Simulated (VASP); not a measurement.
# ZnSn3 (Fm-3m) in VASP: single point with r2SCAN

Aim: the single point of ZnSn3 with r2SCAN.

Program: VASP 6.6.1. These are calculated values, not measurements. Logs are shortened: lines on timing, memory, paths and dates and some standing lists are left out, and cuts for length are marked.

**1. The cell of the first run**

It takes space group Fm-3m (No. 225, cubic). Conventional cell: a = 7.401 Å, b = 7.401 Å, c = 7.401 Å, α = 90.00°, β = 90.00°, γ = 90.00°. Zn (site symmetry m-3m) has 14 Sn at 3.20 to 3.70 Å within 4.2 Å. Sn (site symmetry -43m) has 4 Zn at 3.20 Å and 10 Sn at 3.20 to 3.70 Å within 4.2 Å. Sn (site symmetry m-3m) has 8 Sn at 3.20 Å and 6 Zn at 3.70 Å within 4.2 Å.

**2. Single point, r2SCAN**

Contents of POSCAR:

```
ZnSn3
1.0
    0.0000000000      3.7006940000      3.7006940000
    3.7006940000      0.0000000000      3.7006940000
    3.7006940000      3.7006940000      0.0000000000
Zn Sn
1 3
Direct
    0.0000000000      0.0000000000      0.0000000000
    0.2500000000      0.2500000000      0.2500000000
    0.7500000000      0.7500000000      0.7500000000
    0.5000000000      0.5000000000      0.5000000000
```

Contents of INCAR.step1:

```
  ALGO = Normal
  EDIFF = 1E-4
  ENCUT = 520
  GGA = PE
  ISMEAR = -1
  LASPH = T
  LCHARG = F
  LREAL = F
  LWAVE = T
  NBANDS = 35
  NELM = 60
  PREC = Accurate
  SIGMA = 0.1
```

Contents of INCAR.step2:

```
  ALGO = Normal
  EDIFF = 1E-7
  ENCUT = 520
  ISIF = 2
  ISMEAR = -1
  ISTART = 1
  LASPH = T
  LCHARG = F
  LMIXTAU = T
  LREAL = F
  LWAVE = F
  METAGGA = R2SCAN
  NBANDS = 35
  NELM = 60
  PREC = Accurate
  SIGMA = 0.1
```

Contents of KPOINTS:

```
k-points
0
Gamma
  5 5 5
```

Potentials or basis: VASP PAW PBE potentials, release 64 (Zn, Sn_d).

Started as:

```console
> cat potpaw_PBE.64/Zn/POTCAR potpaw_PBE.64/Sn_d/POTCAR > POTCAR
> cp INCAR.step1 INCAR
> mpirun -np 1 vasp_std > vasp.out
> cp INCAR.step2 INCAR
> mpirun -np 1 vasp_std > vasp.out
```

OUTCAR:

```text
EDIFF = 1E-7
   ENCUT = 520
   ISIF = 2
   ISMEAR = -1
   ISTART = 1
   LASPH = T
   LREAL = F
   METAGGA = R2SCAN
   NELM = 60
   PREC = Accurate

 ion  position               nearest neighbor table
   1  0.000  0.000  0.000-   3 3.20   3 3.20   3 3.20   2 3.20   3 3.20   2 3.20   2 3.20   2 3.20

   2  0.250  0.250  0.250-   1 3.20   1 3.20   1 3.20   1 3.20   4 3.20   4 3.20   4 3.20   4 3.20
                             3 3.70   3 3.70   3 3.70   3 3.70   3 3.70   3 3.70
   3  0.750  0.750  0.750-   4 3.20   4 3.20   4 3.20   1 3.20   4 3.20   1 3.20   1 3.20   1 3.20
                             2 3.70   2 3.70   2 3.70   2 3.70   2 3.70   2 3.70
   4  0.500  0.500  0.500-   2 3.20   2 3.20   2 3.20   2 3.20   3 3.20   3 3.20   3 3.20   3 3.20

  LATTYP: Found a face centered cubic cell.
 ALAT       =     7.4013880000

  Lattice vectors:

 A1 = (   0.0000000000,   3.7006940000,   3.7006940000)
 A2 = (   3.7006940000,   0.0000000000,   3.7006940000)
 A3 = (   3.7006940000,   3.7006940000,   0.0000000000)

Analysis of symmetry for initial positions (statically):
=====================================================================
 Subroutine PRICEL returns:
 Original cell was already a primitive cell.

 Routine SETGRP: Setting up the symmetry group for a
 face centered cubic supercell.

 Subroutine GETGRP returns: Found 48 space group operations
 (whereof 48 operations were pure point group operations)
 out of a pool of 48 trial point group operations.

The static configuration has the point symmetry O_h .

Analysis of symmetry for dynamics (positions and initial velocities):
=====================================================================
 Subroutine PRICEL returns:
 Original cell was already a primitive cell.

 Routine SETGRP: Setting up the symmetry group for a
 face centered cubic supercell.

 Subroutine GETGRP returns: Found 48 space group operations
 (whereof 48 operations were pure point group operations)
 out of a pool of 48 trial point group operations.

The dynamic configuration has the point symmetry O_h .

 Subroutine INISYM returns: Found 48 space group operations
 (whereof 48 operations are pure point group operations),
 and found     1 'primitive' translations

----------------------------------------------------------------------------------------

                                     Primitive cell

  volume of cell :     101.3630

  direct lattice vectors                    reciprocal lattice vectors
     0.000000000  3.700694000  3.700694000    -0.135109793  0.135109793  0.135109793
     3.700694000  0.000000000  3.700694000     0.135109793 -0.135109793  0.135109793
     3.700694000  3.700694000  0.000000000     0.135109793  0.135109793 -0.135109793

  length of vectors
     5.233571645  5.233571645  5.233571645     0.234017026  0.234017026  0.234017026

  position of ions in fractional coordinates (direct lattice)
     0.000000000  0.000000000  0.000000000
     0.250000000  0.250000000  0.250000000
     0.750000000  0.750000000  0.750000000
     0.500000000  0.500000000  0.500000000

  ion indices of the primitive-cell ions
   primitive index   ion index
                 1           1
                 2           2
                 3           3
                 4           4

----------------------------------------------------------------------------------------

 KPOINTS: k-points

Automatic generation of k-mesh.
 Grid dimensions read from file:
 generate k-points for:    5    5    5

 Generating k-lattice:

  Cartesian coordinates                     Fractional coordinates (reciprocal lattice)
    -0.027021959  0.027021959  0.027021959     0.200000000  0.000000000  0.000000000
     0.027021959 -0.027021959  0.027021959     0.000000000  0.200000000  0.000000000
     0.027021959  0.027021959 -0.027021959     0.000000000  0.000000000  0.200000000

  Length of vectors
     0.046803405  0.046803405  0.046803405

  Shift w.r.t. Gamma in fractional coordinates (k-lattice)
     0.000000000  0.000000000  0.000000000

 Subroutine IBZKPT returns following result:
 ===========================================

 Found     10 irreducible k-points:

 Following reciprocal coordinates:
            Coordinates               Weight
  0.000000  0.000000  0.000000      1.000000
  0.200000  0.000000  0.000000      8.000000
  0.400000  0.000000  0.000000      8.000000
  0.200000  0.200000  0.000000      6.000000
  0.400000  0.200000  0.000000     24.000000
 -0.400000  0.200000  0.000000     24.000000
 -0.200000  0.200000  0.000000     12.000000
  0.400000  0.400000  0.000000      6.000000
 -0.400000  0.400000  0.000000     12.000000
 -0.400000  0.400000  0.200000     24.000000
   k-points           NKPTS =     10   k-points in BZ     NKDIM =     10   number of bands    NBANDS=     35
   number of dos      NEDOS =    301   number of ions     NIONS =      4
   total plane-waves  NPLWV =  64000
   dimension x,y,z NGX =    40 NGY =   40 NGZ =   40
   dimension x,y,z NGXF=    80 NGYF=   80 NGZF=   80
   ions per type =               1   3
   NGX,Y,Z   is equivalent  to a cutoff of  12.71, 12.71, 12.71 a.u.
   NGXF,Y,Z  is equivalent  to a cutoff of  25.41, 25.41, 25.41 a.u.
 SYSTEM =  unknown system
   PREC   = accura    normal or accurate (medium, high low for compatibility)
   ISTART =      1    job   : 0-new  1-cont  2-samecut
   ICHARG =      0    charge: 1-file 2-atom 10-const
   ISPIN  =      1    spin polarized calculation?
   LNONCOLLINEAR =      F non collinear calculations
   LSORBIT =      F    spin-orbit coupling
   LASPH  =      T    aspherical Exc in radial PAW
   ENCUT  =  520.0 eV  38.22 Ry    6.18 a.u.   9.73  9.73  9.73*2*pi/ulx,y,z
   NELM   =     60;   NELMIN=  2; NELMDL=  0     # of ELM steps
   EDIFF  = 0.1E-06   stopping-criterion for ELM
   LREAL  =      F    real-space projection
   EDIFFG = 0.1E-05   stopping-criterion for IOM
   NSW    =      0    number of steps for IOM
   IBRION =     -1    ionic relax: 0-MD 1-quasi-New 2-CG
   NFREE  =      0    steps in history (QN), initial steepest desc. (CG)
   ISIF   =      2    stress and relaxation
   ISYM   =      2    0-nonsym 1-usesym 2-fastsym
   POTIM  = 0.5000    time-step for ionic-motion
   TEBEG  =    0.0;   TEEND  =   0.0 temperature during run
   PSTRESS=    0.0 pullay stress
   NELECT =      54.0000    total number of electrons
   NUPDOWN=      -1.0000    fix difference up-down
   EMIN   =  10.00;   EMAX   =-10.00  energy-range for DOS
   EFERMI =   0.00;   METHOD = LEGACY
   ISMEAR =    -1;   SIGMA  =   0.10  broadening in eV -4-tet -1-fermi 0-gaus
   EFERMI_NEDOS =   21; number of points for ismear=-14 and -15
   IALGO  =     38    algorithm
   IMIX   =      4    mixing-type and parameters
     AMIX     =   0.40;   BMIX     =  1.00
     AMIX_MAG =   1.60;   BMIX_MAG =  1.00
  volume/ion in A,a.u.               =      25.34       171.01
  Fermi-wavevector in a.u.,A,eV,Ry     =   1.327128  2.507909 23.963527  1.761270
  Thomas-Fermi vector in A             =   2.456464
   LORBIT       =      0    0 simple, 1 ext, 2 COOP (PROOUT), +10 PAW based schemes
   METAGGA = R2SCAN    functional components
   LHFCALC =     F    Hartree Fock is set to
   AEXX    =    0.0000 exact exchange contribution
   IVDW    =     0    specifies the selected vdW correction
   LEPSILON=     F    determine dielectric tensor
   LRPA    =     F    only Hartree local field effects (RPA)
 non-spin polarized calculation
  energy-cutoff  :      520.00
  volume of cell :      101.36
 maximum number of plane-waves:      2746
   NGX = 19   NGY = 19   NGZ = 19

 number of electron      54.0000001 magnetization

 Free energy of the ion-electron system (eV)
  ---------------------------------------------------
  ext. energy  EPLUGINS =         0.00000000
  ---------------------------------------------------
  free energy    TOTEN  =       -82.16883793 eV

  energy without entropy =      -82.13500660  energy(sigma->0) =      -82.15192226

 E-fermi :   6.8254     XC(G=0): -11.2182

 val. band max:        6.4732917643   @ k =  -0.2000   0.2000   0.0000
 cond. band min:       6.8591866301   @ k =  -0.4000   0.2000   0.0000
 fundamental gap:      0.3858948659
 Fermi energy:         6.8254484936

 k-point     1 :       0.0000    0.0000    0.0000
  band No.  band energies     occupation
      1     -15.5222      2.00000
      2     -15.5222      2.00000
      3     -15.5134      2.00000
      4     -15.5134      2.00000
      5     -15.5134      2.00000
      6     -15.4612      2.00000
[... 27 lines left out ...]
     34      11.6284      0.00000
     35      11.6284      0.00000

 k-point     2 :       0.2000    0.0000    0.0000
  band No.  band energies     occupation
      1     -15.5259      2.00000
      2     -15.5259      2.00000
      3     -15.5227      2.00000
      4     -15.5071      2.00000
      5     -15.5071      2.00000
      6     -15.4518      2.00000
[... 27 lines left out ...]
     34      12.9829      0.00000
     35      12.9829      0.00000

 k-point     3 :       0.4000    0.0000    0.0000
  band No.  band energies     occupation
      1     -15.5415      2.00000
      2     -15.5415      2.00000
      3     -15.5153      2.00000
      4     -15.4716      2.00000
      5     -15.4716      2.00000
      6     -15.4404      2.00000
[... 27 lines left out ...]
     34      12.7214      0.00000
     35      12.7215      0.00000
[... 191 lines left out ...]
 k-point     9 :      -0.4000    0.4000    0.0000
  band No.  band energies     occupation
      1     -15.5506      2.00000
      2     -15.5426      2.00000
      3     -15.5066      2.00000
      4     -15.4867      2.00000
      5     -15.4622      2.00000
      6     -15.4472      2.00000
[... 27 lines left out ...]
     34      13.3385      0.00000
     35      13.5500      0.00000

 k-point    10 :      -0.4000    0.4000    0.2000
  band No.  band energies     occupation
      1     -15.5465      2.00000
      2     -15.5380      2.00000
      3     -15.5156      2.00000
      4     -15.4793      2.00000
      5     -15.4670      2.00000
      6     -15.4505      2.00000
[... 27 lines left out ...]
     34      13.6140      0.00000
     35      13.6827      0.00000

------------------------ aborting loop because EDIFF is reached ----------------------------------------

  FORCE on cell =-STRESS in cart. coord.  units (eV):
  Direction    XX          YY          ZZ          XY          YZ          ZX
  --------------------------------------------------------------------------------------
  -------------------------------------------------------------------------------------
  Total       -0.9990903     -0.9990903     -0.9990903     -0.0000000      0.0000000     -0.0000000
  in kB      -15.7919517    -15.7919517    -15.7919517     -0.0000000      0.0000000     -0.0000000
  external PRESSURE =     -15.7919517 kB  Pullay stress =       0.0000000 kB

 VOLUME and BASIS-vectors are now :
 -----------------------------------------------------------------------------
  energy-cutoff  :      520.00
  volume of cell :      101.36
      direct lattice vectors                 reciprocal lattice vectors
     0.000000000  3.700694000  3.700694000    -0.135109793  0.135109793  0.135109793
     3.700694000  0.000000000  3.700694000     0.135109793 -0.135109793  0.135109793
     3.700694000  3.700694000  0.000000000     0.135109793  0.135109793 -0.135109793

 POSITION                                       TOTAL-FORCE (eV/Angst)
 -----------------------------------------------------------------------------------
      0.00000      0.00000      0.00000         0.000000     -0.000000      0.000000
      1.85035      1.85035      1.85035        -0.000000     -0.000000     -0.000000
      5.55104      5.55104      5.55104         0.000000      0.000000     -0.000000
      3.70069      3.70069      3.70069         0.000000     -0.000000      0.000000
 -----------------------------------------------------------------------------------
    total drift:                               -0.000000      0.000000      0.000000

  FREE ENERGIE OF THE ION-ELECTRON SYSTEM (eV)
  ---------------------------------------------------
  free  energy   TOTEN  =       -82.1688379278 eV

  energy  without entropy=      -82.1350065966  energy(sigma->0) =      -82.15192226
```

It took 5.2 min on 1 thread of Intel Xeon 8259CL, shared host; peak memory 0.27 GiB.

What came out:

| Item | Value |
| --- | --- |
| Free energy | -82.1688 eV |
| Pressure | -1.6 GPa |
| Band gap on the k mesh | zero (bands 27 and 28 overlap by 3.55 eV) |

Levels at points of the mesh, in eV from the Fermi level:
```
           k point  band 23  band 24  band 25  band 26  band 27  band 28  band 29  band 30  band 31  band 32
(0.00, 0.00, 0.00)    -3.63    -1.28    -1.28    -1.28    -1.08    -1.08    -1.08     0.29     0.82     0.82
```

Caveat: the PAW data sets were made with another functional, which shifts forces and pressure a little; spin-orbit coupling is left out, which moves the levels of the heavy elements.
